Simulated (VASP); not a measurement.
# YPt3 (Pm-3m) in VASP: single point with r2SCAN

Aim: the single point of YPt3 with r2SCAN.

Program: VASP 6.6.1. These are calculated values, not measurements. Logs are shortened: lines on timing, memory, paths and dates and some standing lists are left out, and cuts for length are marked.

## 1. The cell of the first run

The structure is cubic, space group Pm-3m (No. 221). The conventional cell has a = 4.094 Å, b = 4.094 Å, c = 4.094 Å, α = 90.00°, β = 90.00°, γ = 90.00°. Y (site symmetry m-3m) has 12 Pt at 2.89 Å within 3.8 Å. Within 3.8 Å of Pt (site symmetry 4/mmm) lie 4 Y at 2.89 Å and 8 Pt at 2.89 Å.

## 2. Single point, r2SCAN

File POSCAR:

```
YPt3
1.0
    4.0936112630      0.0000000000      0.0000000000
    0.0000000000      4.0936112630      0.0000000000
    0.0000000000      0.0000000000      4.0936112630
Y Pt
1 3
Direct
    0.0000000000      0.0000000000      0.0000000000
    0.0000000000      0.5000000000      0.5000000000
    0.5000000000      0.0000000000      0.5000000000
    0.5000000000      0.5000000000      0.0000000000
```

File INCAR.step1:

```
SYSTEM = YPt3
ALGO     = Normal         ! electronic algorithm
EDIFF    = 1E-5           ! SCF threshold, eV
ENCUT    = 550            ! plane-wave cutoff, eV
GGA      = PE             ! functional
GGA_COMPAT= .False.      
ISMEAR   = 0              ! smearing method
LASPH    = .True.         ! aspherical terms in the spheres
LCHARG   = .False.        ! write CHGCAR
LREAL    = .False.        ! projectors in reciprocal space
LWAVE    = .True.         ! write WAVECAR
NBANDS   = 28             ! bands
NELM     = 120            ! most SCF steps
PREC     = Accurate       ! precision mode
SIGMA    = 0.1            ! smearing width, eV
```

File INCAR.step2:

```
SYSTEM = YPt3
ALGO     = Normal         ! electronic algorithm
EDIFF    = 1E-6           ! SCF threshold, eV
ENCUT    = 550            ! plane-wave cutoff, eV
GGA_COMPAT= .False.      
ISIF     = 2              ! what is computed and relaxed
ISMEAR   = 0              ! smearing method
ISTART   = 1            
LASPH    = .True.         ! aspherical terms in the spheres
LCHARG   = .False.        ! write CHGCAR
LMIXTAU  = .True.       
LREAL    = .False.        ! projectors in reciprocal space
LWAVE    = .False.        ! write WAVECAR
METAGGA  = R2SCAN         ! meta-GGA
NBANDS   = 28             ! bands
NELM     = 120            ! most SCF steps
PREC     = Accurate       ! precision mode
SIGMA    = 0.1            ! smearing width, eV
```

File KPOINTS:

```
k-points
0
Gamma
  6 6 6
  0 0 0
```

Potentials or basis: VASP PAW PBE potentials, release 64 (Y_sv, Pt).

Run with:

```console
cat potpaw_PBE.64/Y_sv/POTCAR potpaw_PBE.64/Pt/POTCAR > POTCAR
cp INCAR.step1 INCAR
mpirun -np 1 vasp_std > vasp.out
cp INCAR.step2 INCAR
mpirun -np 1 vasp_std > vasp.out
```

OUTCAR:

```text
SYSTEM = YPt3
   EDIFF = 1E-6
   ENCUT = 550
   ISIF = 2
   ISMEAR = 0
   ISTART = 1
   LASPH = .True.
   LREAL = .False.
   METAGGA = R2SCAN
   NELM = 120
   PREC = Accurate

 ion  position               nearest neighbor table
   1  0.000  0.000  0.000-   2 2.89   3 2.89   4 2.89   2 2.89   3 2.89   2 2.89   4 2.89   2 2.89
                             3 2.89   4 2.89   3 2.89   4 2.89
   2  0.000  0.500  0.500-   1 2.89   3 2.89   4 2.89   1 2.89   4 2.89   1 2.89   3 2.89   1 2.89
                             3 2.89   4 2.89   4 2.89   3 2.89
   3  0.500  0.000  0.500-   1 2.89   2 2.89   4 2.89   1 2.89   4 2.89   2 2.89   4 2.89   4 2.89
                             1 2.89   2 2.89   1 2.89   2 2.89
   4  0.500  0.500  0.000-   1 2.89   2 2.89   3 2.89   2 2.89   3 2.89   1 2.89   3 2.89   3 2.89
                             1 2.89   2 2.89   2 2.89   1 2.89

  LATTYP: Found a simple cubic cell.
 ALAT       =     4.0936112630

  Lattice vectors:

 A1 = (   4.0936112630,   0.0000000000,   0.0000000000)
 A2 = (   0.0000000000,   4.0936112630,   0.0000000000)
 A3 = (   0.0000000000,   0.0000000000,   4.0936112630)

Analysis of symmetry for initial positions (statically):
=====================================================================
 Subroutine PRICEL returns:
 Original cell was already a primitive cell.

 Routine SETGRP: Setting up the symmetry group for a
 simple cubic supercell.

 Subroutine GETGRP returns: Found 48 space group operations
 (whereof 48 operations were pure point group operations)
 out of a pool of 48 trial point group operations.

The static configuration has the point symmetry O_h .

Analysis of symmetry for dynamics (positions and initial velocities):
=====================================================================
 Subroutine PRICEL returns:
 Original cell was already a primitive cell.

 Routine SETGRP: Setting up the symmetry group for a
 simple cubic supercell.

 Subroutine GETGRP returns: Found 48 space group operations
 (whereof 48 operations were pure point group operations)
 out of a pool of 48 trial point group operations.

The dynamic configuration has the point symmetry O_h .

 Subroutine INISYM returns: Found 48 space group operations
 (whereof 48 operations are pure point group operations),
 and found     1 'primitive' translations

----------------------------------------------------------------------------------------

                                     Primitive cell

  volume of cell :      68.5993

  direct lattice vectors                    reciprocal lattice vectors
     4.093611263  0.000000000  0.000000000     0.244283088  0.000000000  0.000000000
     0.000000000  4.093611263  0.000000000     0.000000000  0.244283088  0.000000000
     0.000000000  0.000000000  4.093611263     0.000000000  0.000000000  0.244283088

  length of vectors
     4.093611263  4.093611263  4.093611263     0.244283088  0.244283088  0.244283088

  position of ions in fractional coordinates (direct lattice)
     0.000000000  0.000000000  0.000000000
     0.000000000  0.500000000  0.500000000
     0.500000000  0.000000000  0.500000000
     0.500000000  0.500000000  0.000000000

  ion indices of the primitive-cell ions
   primitive index   ion index
                 1           1
                 2           2
                 3           3
                 4           4

----------------------------------------------------------------------------------------

 KPOINTS: k-points

Automatic generation of k-mesh.
 Grid dimensions read from file:
 generate k-points for:    6    6    6

 Generating k-lattice:

  Cartesian coordinates                     Fractional coordinates (reciprocal lattice)
     0.040713848  0.000000000  0.000000000     0.166666667  0.000000000  0.000000000
     0.000000000  0.040713848  0.000000000     0.000000000  0.166666667  0.000000000
     0.000000000  0.000000000  0.040713848     0.000000000  0.000000000  0.166666667

  Length of vectors
     0.040713848  0.040713848  0.040713848

  Shift w.r.t. Gamma in fractional coordinates (k-lattice)
     0.000000000  0.000000000  0.000000000

 Subroutine IBZKPT returns following result:
 ===========================================

 Found     20 irreducible k-points:

 Following reciprocal coordinates:
            Coordinates               Weight
  0.000000  0.000000  0.000000      1.000000
  0.166667  0.000000  0.000000      6.000000
  0.333333  0.000000  0.000000      6.000000
  0.500000  0.000000  0.000000      3.000000
  0.166667  0.166667  0.000000     12.000000
  0.333333  0.166667  0.000000     24.000000
[... 12 lines left out ...]
  0.500000  0.500000  0.333333      6.000000
  0.500000  0.500000  0.500000      1.000000
   k-points           NKPTS =     20   k-points in BZ     NKDIM =     20   number of bands    NBANDS=     28
   number of dos      NEDOS =    301   number of ions     NIONS =      4
   total plane-waves  NPLWV =  32768
   dimension x,y,z NGX =    32 NGY =   32 NGZ =   32
   dimension x,y,z NGXF=    64 NGYF=   64 NGZF=   64
   ions per type =               1   3
   NGX,Y,Z   is equivalent  to a cutoff of  13.00, 13.00, 13.00 a.u.
   NGXF,Y,Z  is equivalent  to a cutoff of  25.99, 25.99, 25.99 a.u.
 SYSTEM =  YPt3
   PREC   = accura    normal or accurate (medium, high low for compatibility)
   ISTART =      1    job   : 0-new  1-cont  2-samecut
   ICHARG =      0    charge: 1-file 2-atom 10-const
   ISPIN  =      1    spin polarized calculation?
   LNONCOLLINEAR =      F non collinear calculations
   LSORBIT =      F    spin-orbit coupling
   LASPH  =      T    aspherical Exc in radial PAW
   ENCUT  =  550.0 eV  40.42 Ry    6.36 a.u.   7.83  7.83  7.83*2*pi/ulx,y,z
   NELM   =    120;   NELMIN=  2; NELMDL=  0     # of ELM steps
   EDIFF  = 0.1E-05   stopping-criterion for ELM
   LREAL  =      F    real-space projection
   EDIFFG = 0.1E-04   stopping-criterion for IOM
   NSW    =      0    number of steps for IOM
   IBRION =     -1    ionic relax: 0-MD 1-quasi-New 2-CG
   NFREE  =      0    steps in history (QN), initial steepest desc. (CG)
   ISIF   =      2    stress and relaxation
   ISYM   =      2    0-nonsym 1-usesym 2-fastsym
   POTIM  = 0.5000    time-step for ionic-motion
   TEBEG  =    0.0;   TEEND  =   0.0 temperature during run
   PSTRESS=    0.0 pullay stress
   NELECT =      41.0000    total number of electrons
   NUPDOWN=      -1.0000    fix difference up-down
   EMIN   =  10.00;   EMAX   =-10.00  energy-range for DOS
   EFERMI =   0.00;   METHOD = LEGACY
   ISMEAR =     0;   SIGMA  =   0.10  broadening in eV -4-tet -1-fermi 0-gaus
   EFERMI_NEDOS =   21; number of points for ismear=-14 and -15
   IALGO  =     38    algorithm
   IMIX   =      4    mixing-type and parameters
     AMIX     =   0.40;   BMIX     =  1.00
     AMIX_MAG =   1.60;   BMIX_MAG =  1.00
  volume/ion in A,a.u.               =      17.15       115.73
  Fermi-wavevector in a.u.,A,eV,Ry     =   1.378996  2.605924 25.873228  1.901629
  Thomas-Fermi vector in A             =   2.504006
   LORBIT       =      0    0 simple, 1 ext, 2 COOP (PROOUT), +10 PAW based schemes
   METAGGA = R2SCAN    functional components
   LHFCALC =     F    Hartree Fock is set to
   AEXX    =    0.0000 exact exchange contribution
   IVDW    =     0    specifies the selected vdW correction
   LEPSILON=     F    determine dielectric tensor
   LRPA    =     F    only Hartree local field effects (RPA)
 non-spin polarized calculation
 Gauss-broadening in eV      SIGMA  =   0.10
  energy-cutoff  :      550.00
  volume of cell :       68.60
 maximum number of plane-waves:      2040
 NGX is ok and might be reduce to    32
   NGX = 15   NGY = 15   NGZ = 15

 number of electron      40.9999990 magnetization

 Free energy of the ion-electron system (eV)
  ---------------------------------------------------
  ext. energy  EPLUGINS =         0.00000000
  ---------------------------------------------------
  free energy    TOTEN  =      -179.08601491 eV

  energy without entropy =     -179.06765544  energy(sigma->0) =     -179.07683518

 E-fermi :   8.3174     XC(G=0): -13.5924

 val. band max:        8.3018120852   @ k =   0.3333   0.1667   0.1667
 cond. band min:       8.3351914578   @ k =   0.5000   0.5000   0.5000
 fundamental gap:      0.0333793726
 Fermi energy:         8.3173911432

 k-point     1 :       0.0000    0.0000    0.0000
  band No.  band energies     occupation
      1     -34.5310      2.00000
      2     -13.9550      2.00000
      3     -13.9550      2.00000
      4     -13.9550      2.00000
      5      -0.1514      2.00000
      6       2.5024      2.00000
[... 20 lines left out ...]
     27      15.3185      0.00000
     28      15.3185      0.00000

 k-point     2 :       0.1667    0.0000    0.0000
  band No.  band energies     occupation
      1     -34.5288      2.00000
      2     -14.0001      2.00000
      3     -13.9607      2.00000
      4     -13.9607      2.00000
      5       0.2207      2.00000
      6       2.6858      2.00000
[... 20 lines left out ...]
     27      15.2983      0.00000
     28      15.2983      0.00000

 k-point     3 :       0.3333    0.0000    0.0000
  band No.  band energies     occupation
      1     -34.5243      2.00000
      2     -14.0887      2.00000
      3     -13.9723      2.00000
      4     -13.9723      2.00000
      5       1.2229      2.00000
      6       3.0340      2.00000
[... 20 lines left out ...]
     27      15.0799      0.00000
     28      16.4590      0.00000

 k-point     4 :       0.5000    0.0000    0.0000
  band No.  band energies     occupation
      1     -34.5221      2.00000
      2     -14.1321      2.00000
      3     -13.9781      2.00000
      4     -13.9781      2.00000
      5       2.1289      2.00000
      6       3.0507      2.00000
[... 20 lines left out ...]
     27      15.0145      0.00000
     28      17.8710      0.00000

 k-point     5 :       0.1667    0.1667    0.0000
  band No.  band energies     occupation
      1     -34.5268      2.00000
      2     -14.0143      2.00000
      3     -13.9883      2.00000
      4     -13.9663      2.00000
      5       0.5669      2.00000
      6       2.9273      2.00000
[... 20 lines left out ...]
     27      15.0927      0.00000
     28      16.2717      0.00000

 k-point     6 :       0.3333    0.1667    0.0000
  band No.  band energies     occupation
      1     -34.5229      2.00000
      2     -14.0831      2.00000
      3     -14.0016      2.00000
      4     -13.9774      2.00000
      5       1.5032      2.00000
      6       3.2729      2.00000
[... 339 lines left out ...]
      5       2.2003      2.00000
      6       2.9709      2.00000
[... 20 lines left out ...]
     27      15.2245      0.00000
     28      15.2245      0.00000

 k-point    18 :       0.5000    0.3333    0.3333
  band No.  band energies     occupation
      1     -34.5176      2.00000
      2     -14.0593      2.00000
      3     -14.0457      2.00000
      4     -14.0210      2.00000
      5       2.3611      2.00000
      6       2.5877      2.00000
[... 20 lines left out ...]
     27      14.4155      0.00000
     28      15.5763      0.00000

 k-point    19 :       0.5000    0.5000    0.3333
  band No.  band energies     occupation
      1     -34.5173      2.00000
      2     -14.0469      2.00000
      3     -14.0469      2.00000
      4     -14.0251      2.00000
      5       2.3912      2.00000
      6       2.4038      2.00000
[... 20 lines left out ...]
     27      14.3438      0.00000
     28      15.2718      0.00000

 k-point    20 :       0.5000    0.5000    0.5000
  band No.  band energies     occupation
      1     -34.5172      2.00000
      2     -14.0343      2.00000
      3     -14.0343      2.00000
      4     -14.0343      2.00000
      5       2.1662      2.00000
      6       2.1662      2.00000
[... 20 lines left out ...]
     27      14.7480      0.00000
     28      14.7480      0.00000

------------------------ aborting loop because EDIFF is reached ----------------------------------------

  FORCE on cell =-STRESS in cart. coord.  units (eV):
  Direction    XX          YY          ZZ          XY          YZ          ZX
  --------------------------------------------------------------------------------------
  -------------------------------------------------------------------------------------
  Total        0.2299023      0.2299023      0.2299023     -0.0000000     -0.0000000      0.0000000
  in kB        5.3695032      5.3695032      5.3695032     -0.0000000     -0.0000000      0.0000000
  external PRESSURE =       5.3695032 kB  Pullay stress =       0.0000000 kB

 VOLUME and BASIS-vectors are now :
 -----------------------------------------------------------------------------
  energy-cutoff  :      550.00
  volume of cell :       68.60
      direct lattice vectors                 reciprocal lattice vectors
     4.093611263  0.000000000  0.000000000     0.244283088  0.000000000  0.000000000
     0.000000000  4.093611263  0.000000000     0.000000000  0.244283088  0.000000000
     0.000000000  0.000000000  4.093611263     0.000000000  0.000000000  0.244283088

 POSITION                                       TOTAL-FORCE (eV/Angst)
 -----------------------------------------------------------------------------------
      0.00000      0.00000      0.00000         0.000000      0.000000      0.000000
      0.00000      2.04681      2.04681         0.000000      0.000000      0.000000
      2.04681      0.00000      2.04681         0.000000      0.000000      0.000000
      2.04681      2.04681      0.00000         0.000000      0.000000      0.000000
 -----------------------------------------------------------------------------------
    total drift:                                0.000000     -0.000000     -0.000000

  FREE ENERGIE OF THE ION-ELECTRON SYSTEM (eV)
  ---------------------------------------------------
  free  energy   TOTEN  =      -179.0860149140 eV

  energy  without entropy=     -179.0676554430  energy(sigma->0) =     -179.07683518
```

Run time: 2.9 min. Hardware: 1 thread of Intel Xeon 8481C, shared host; peak memory 0.22 GiB.

What came out:

- Free energy: -179.0860 eV
- Pressure: 0.5 GPa
- Band gap on the k mesh: zero (an odd number of electrons rules out a gap without spin polarisation)

Caveat: the PAW data sets were made with another functional, which shifts forces and pressure a little; spin-orbit coupling is left out, which moves the levels of the heavy elements.

The gap in the log of VASP goes by the Fermi energy; the results here count the filled bands.